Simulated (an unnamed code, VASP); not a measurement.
# Cross-check of ZnS2 between VASP and the unnamed code

One calculation is typed for both programs; each brings its own data sets. How far apart do they land? The cell is taken from a series of runs on this material, whose earlier steps may have relaxed, scaled, displaced or heated it; both programs get it as it stands.

Method: plane waves, with VASP 6.6.1 beside it; r2SCAN, in the unnamed code.

### Step 1. The structure

Symmetry: Pa-3, No. 205, cubic system. The conventional cell has a = 5.945 Å, b = 5.945 Å, c = 5.945 Å, α = 90.00°, β = 90.00°, γ = 90.00°. Nearest to Zn lie 6 S at 2.52 Å. S has 1 S at 2.06 Å and 3 Zn at 2.52 Å nearest. Farther neighbours and most contacts between anions are not listed.

### Step 2. The unnamed code: relaxation of cell and atoms, r2SCAN

The unnamed code runs on its default PAW (the set named soft_2) files.

The relaxed volume is the usual yardstick between codes: in a stiff, nearly cubic crystal its relative difference is about their pressure difference at one cell divided by the bulk modulus.

Contents of input.yaml:

```yaml
crystal:
  lattice:
    - [5.94543046, 0.0, 0.0]
    - [0.0, 5.94543046, 0.0]
    - [0.0, 0.0, 5.94543046]
  atoms:
    - { symbol: Zn, position: [0.5, 0.5, 0.0] }
    - { symbol: Zn, position: [0.5, 0.0, 0.5] }
    - { symbol: Zn, position: [0.0, 0.5, 0.5] }
    - { symbol: Zn, position: [0.0, 0.0, 0.0] }
    - { symbol: S, position: [0.10024639, 0.89975361, 0.39975361] }
    - { symbol: S, position: [0.89975361, 0.39975361, 0.10024639] }
    - { symbol: S, position: [0.39975361, 0.10024639, 0.89975361] }
    - { symbol: S, position: [0.60024639, 0.60024639, 0.60024639] }
    - { symbol: S, position: [0.89975361, 0.10024639, 0.60024639] }
    - { symbol: S, position: [0.10024639, 0.60024639, 0.89975361] }
    - { symbol: S, position: [0.60024639, 0.89975361, 0.10024639] }
    - { symbol: S, position: [0.39975361, 0.39975361, 0.39975361] }
kpoints:
  mp_grid: { grid: [4, 4, 4] }
hamiltonian:
  xc: r2scan
scf:
  occupations: { method: gaussian, width: 0.02 }
output:
  forces: true
  stress: true
  eigenvalues: true
  write_density: true
  write_potential: true
  elf: true
  volumetric_format: npy
relax:
  adjacent_minimum: "off"
  f_tol: 0.005
  max_steps: 60
  cell: { stress_tol: 0.03 }
```

Started as:

```console
$ dft run input.yaml --threads 8 --pin off --max-ram 16384MiB --backend cpu --events-out ev --progress --plain --runs-dir out
```

Numbers of over 12 decimals in the logs are rounded to 6 here.

The program printed:

```text
Engine: dft, aarch64-unknown-linux-gnu
Pseudopotentials: kind: paw
Pseudopotential: Zn, paw, valence charge 12, recommended cutoff 500 eV (meta_gga), Zn.paw
Pseudopotential: S, paw, valence charge 6, recommended cutoff 500 eV (meta_gga), S.paw
Functional definition: r2SCAN
  parameter k0 = 0.174
  parameter k1 = 0.065
  parameter a1 = 4.9479
  exchange = r2scan_x(k0 = k0, k1 = k1, a1 = a1)
  correlation = r2scan_c
Crystal: 12 atoms, lattice volume = 210.160 Å³
Basis set: ecut = 500 eV, 5377 PW (Γ), exchange–correlation on 180×180×180 points (64 copies of the dense FFT grid, shifted against one another)
Bands: 60, of which v1, the nominal top of the filled ones, is band 48 counted from 1 (47 counted from 0)
Symmetry: 24 space group operations
Space group: Pa-3 (ITA 205), of the structure as read, at distance tolerance 5.9e-5 Å
k-points: 11 of 64
Non-local potential: Zn, projectors of the file, l = 0: 2, l = 1: 2, l = 2: 3, l = 3: 1
Non-local potential: S, projectors of the file, l = 0: 2, l = 1: 2, l = 2: 2
PAW form: soft (Blöchl's): semilocal exchange-correlation on the pseudo side does not see the compensation charge
PAW frozen core: Zn, regenerated for the run's functional (the file was generated under x = pbe(κ = 0.804, μ = 0.219515), c = pbe(β = 0.066725))
PAW frozen core: S, regenerated for the run's functional (the file was generated under x = pbe(κ = 0.804, μ = 0.219515), c = pbe(β = 0.066725))
PAW one-centre angular grid: Zn, 590 points (default); XC on 261 of its mesh's 2673 points in the sphere
PAW one-centre angular grid: S, 302 points (default); XC on 160 Gauss nodes
Initial density: superposition of atomic densities (neutral atoms: chi_scale 0, normalization atom), corrected by the library's trained network
Initial wavefunctions: pseudopotential atomic-orbital guess
Functional: x = r2scan, c = r2scan; τ floored in thin density (d = 2e-4 eV/Å³)
SCF iter   1: F=—  HF=-20555.302713 eV  |F-HF|=—  |Δ(HF+E_count)|=         —  Δρ=1.46e-2  dr2=2.22e-1  dr2_τ=7.62e-2  ethr=1.77e-3  ⟨swp⟩=8.4  Hψ=3103  notcnv=0  defer=4
preconditioner: auto → Resta (q_TF=auto, 2.394 Å⁻¹)  ε∞=6.2  [insulator: Δε(μ)=1.812 eV  Ē_g=11.015 eV  σ=0.020 eV  W_gap=1.00  n_scr=56 (ndim 8)  ℏωp=25.1 eV  f_vac=0.000  D(μ)=0.00/eV (n_scr^D=0)  ε∞_Penn≈6.2]
SCF iter   2: F=—  HF=-20555.338991 eV  |F-HF|=—  |Δ(HF+E_count)|=   3.63e-2  Δρ=3.48e-3  dr2=1.41e-2  dr2_τ=1.37e-3  ethr=2.32e-4  ⟨swp⟩=2.0  Hψ=1269  notcnv=0  defer=62
SCF iter   3: F=—  HF=-20555.332484 eV  |F-HF|=—  |Δ(HF+E_count)|=   6.51e-3  Δρ=3.53e-3  dr2=1.22e-2  dr2_τ=1.27e-4  ethr=1.47e-5  ⟨swp⟩=2.0  Hψ=1105  notcnv=0  defer=62
SCF iter   4: F=—  HF=-20555.331993 eV  |F-HF|=—  |Δ(HF+E_count)|=   4.91e-4  Δρ=1.32e-3  dr2=1.81e-3  dr2_τ=3.03e-5  ethr=1.27e-5  ⟨swp⟩=1.0  Hψ=598  notcnv=0  defer=62
SCF iter   5: F=—  HF=-20555.332195 eV  |F-HF|=—  |Δ(HF+E_count)|=   2.02e-4  Δρ=3.23e-4  dr2=1.20e-4  dr2_τ=2.22e-6  ethr=1.88e-6  ⟨swp⟩=1.5  Hψ=728  notcnv=0  defer=62
SCF iter   6: F=—  HF=-20555.332217 eV  |F-HF|=—  |Δ(HF+E_count)|=   2.19e-5  Δρ=5.93e-5  dr2=4.11e-6  dr2_τ=4.57e-8  ethr=1.25e-7  ⟨swp⟩=1.8  Hψ=872  notcnv=0  defer=62
SCF iter   7: F=—  HF=-20555.332175 eV  |F-HF|=—  |Δ(HF+E_count)|=   4.17e-5  Δρ=4.07e-6  dr2=4.18e-8  dr2_τ=1.81e-9  ethr=1.04e-10  ⟨swp⟩=12.6  Hψ=5221  notcnv=0
SCF iter   8: F=-20555.332175 eV  HF=-20555.332175 eV  |F-HF|=7.60e-10  |Δ(HF+E_count)|=   1.66e-8  Δρ=1.03e-6  dr2=2.23e-9  dr2_τ=4.73e-11  ethr=4.35e-11  ⟨swp⟩=5.5  Hψ=3931  notcnv=0
SCF 1 converged in 8 iterations: F = -20555.332175 eV  dr2 = 2.23e-9
  greatest PAW one-centre occupation: 0.988 electrons in one spin orbital (limit 2), on the Zn atom at site 1 (counted from 0), in its partial waves of l = 2
relax step   1: F+E_penalty+E_count = -20555.33217484 eV  Δ(F+E_penalty+E_count) = +0.000e0 eV  max|allowed force component| = 6.167e-2 eV/Å  Δτ_max = 0.0000 Å  P = +0.289 GPa  Ω = 210.160 Å³  (8 SCF iters, dr2 threshold 1.00e-7 eV, accepted)
[...]
relax step   3: F+E_penalty+E_count = -20555.33376605 eV  Δ(F+E_penalty+E_count) = -9.060e-5 eV  max|allowed force component| = 3.519e-4 eV/Å  Δτ_max = 0.0008 Å  P = -0.000 GPa  Ω = 210.542 Å³  energy of the carried Pulay correction = -7.929e-5 eV  (5 SCF iters, dr2 threshold 1.55e-8 eV, accepted)
[...]
relax step   4: F+E_penalty+E_count = -20555.33388895 eV  Δ(F+E_penalty+E_count) = -1.229e-4 eV  max|allowed force component| = 3.487e-4 eV/Å  Δτ_max = 0.0000 Å  P = +0.000 GPa  Ω = 210.542 Å³  stress off target by 1.43e-4 GPa  SCF on the basis re-selected at this cell (its energy is not comparable with the rows above)  (5 SCF iters)
basis re-selected at this cell: Δ(F+E_penalty+E_count) = -1.229e-4 eV, ΔP = +0.000 GPa vs the last step (what re-selecting the basis moved, of the pressure what is left beyond the Pulay correction that the steps carried, after the strain that the cell walked since its last selection, with what the two solves' SCF thresholds leave and, on support functions, any second-order correction that the steps lacked; it is no m [...]
SCF converged after 5 iterations
Free energy (F): -20555.333889 eV
Harris-Foulkes:  -20555.333889 eV  (|F-HF|=2.91e-11)
Internal energy: -20555.333889 eV  (E = F + TS)
E sigma→0 (E₀):  -20555.333889 eV
Fermi energy:    8.819001 eV
--- Per-component energies (eV) ---
  E_band       = 104.541819
  E_kinetic    = 1376.781136
  E_local      = -8193.896872  (includes V_loc(G=0)·N_el)
  E_nonlocal   = 2710.315564
  E_hartree    = 3416.333157
  E_xc         = -1226.761005
  E_vxc        = -965.806535  (∫ρ·V_xc dr)
  E_paw        = -12287.392245  (= ΣΔE_a)
  E_vpaw       = -1701.700150  (= ΣTr[D̂ρ^β])
  E_aug_tail   = -0.000150  (compensation charges beyond the density's cutoff)
  E_vtau       = 46.182212  (kinetic-family band-sum trace: ∫τ·v_τ [+ j·A + Jᵃ·Aᵃ] dr)
  E_ewald      = -6349.104864
  E_core_change = -1.608609  (= ΣΔE_core)
  E_smearing   = -0.000000  (= −TS)
  E_closure    = -0.000000  (closes the sum)
  Σ components = -20555.333889   (vs F -20555.333889, Δ=0.00e0)
--- Forces (eV/Å), atoms counted from 1 ---
  atom   1  Zn     0.00000000     0.00000000    -0.00000000
  atom   2  Zn     0.00000000     0.00000000     0.00000000
  atom   3  Zn    -0.00000000    -0.00000000     0.00000000
  atom   4  Zn    -0.00000000     0.00000000     0.00000000
  atom   5  S      0.00034874    -0.00034874    -0.00034874
  atom   6  S     -0.00034874    -0.00034874     0.00034874
  atom   7  S     -0.00034874     0.00034874    -0.00034874
  atom   8  S      0.00034874     0.00034874     0.00034874
  atom   9  S     -0.00034874     0.00034874     0.00034874
  atom  10  S      0.00034874     0.00034874    -0.00034874
  atom  11  S      0.00034874    -0.00034874     0.00034874
  atom  12  S     -0.00034874    -0.00034874    -0.00034874
  max |Σ_I F_I| component: 1.33e-17 eV/Å
--- Stress (GPa, compression-positive) ---
        0.000143       0.000000       0.000000
        0.000000       0.000143       0.000000
        0.000000       0.000000       0.000143
  P = ⅓ Tr σ = 0.0001 GPa (0.001 kbar)
--- Band table (eV; the first three rows and the last of 11) ---
  k-point 0: bands = [... 44 lower, 7.2027, 7.2027, 7.9106, 7.9106, 9.9184, 10.8512, 11.1020, 11.1020, ... 8 higher]
  k-point 1: bands = [... 44 lower, 6.9426, 6.9879, 7.4030, 7.8655, 10.1435, 10.1528, 10.6932, 10.7817, ... 8 higher]
  k-point 2: bands = [... 44 lower, 6.1042, 6.1042, 7.6948, 7.6948, 10.2169, 10.2169, 10.2245, 10.2245, ... 8 higher]
  k-point 10: bands = [... 44 lower, 5.5501, 5.5501, 5.5501, 5.5501, 10.2631, 10.2631, 10.2631, 10.2631, ... 8 higher]
--- Relaxed structure (3 steps of the walk, 3 accepted, 1 SCFs on fresh bases) ---
  F+E_penalty+E_count = -20555.33388895 eV   max|allowed force component| = 3.487e-4 eV/Å   (the final SCF, on the basis selected at the relaxed cell)
  cell:  # Å, volume = 210.5420 Å³
    - [5.949031, 0, 0.0]
    - [0, 5.949031, 0.0]
    - [0.0, 0.0, 5.949031]
  atoms:
    - { symbol: Zn, position: [0.5, 0.5, 0] }
    - { symbol: Zn, position: [0.5, 0, 0.5] }
    - { symbol: Zn, position: [0, 0.5, 0.5] }
    - { symbol: Zn, position: [0, 0, 0] }
    - { symbol: S, position: [0.100548, 0.899452, 0.399452] }
    - { symbol: S, position: [0.899452, 0.399452, 0.100548] }
    - { symbol: S, position: [0.399452, 0.100548, 0.899452] }
    - { symbol: S, position: [0.600548, 0.600548, 0.600548] }
    - { symbol: S, position: [0.899452, 0.100548, 0.600548] }
    - { symbol: S, position: [0.100548, 0.600548, 0.899452] }
    - { symbol: S, position: [0.600548, 0.899452, 0.100548] }
    - { symbol: S, position: [0.399452, 0.399452, 0.399452] }
```

The job ended after 11 s (8 threads of Arm Neoverse V2, shared host; peak memory 1.4 GiB).

Reading the cycles: dr2 is the Hartree energy of the density residual (eV), the measure of convergence; HF is the Harris–Foulkes estimate of the energy, which meets the free energy F at convergence.

[end of part 1 of 2]

[Lines on the potential files, build, host, timing and source positions are cut from VASP's logs without a mark.]

[Logs are printed without paths, hosts, clocks, repeated set-up lines and the standing remarks that a program may print on its own settings, such as how far it seeks lower states.]

[Hosts, paths, dates, database ids (printed as entryN), source tags and the programs' standing remarks are cut or masked in the printed files.]

[VASP runs that did not converge can be left out without a line of their own.]
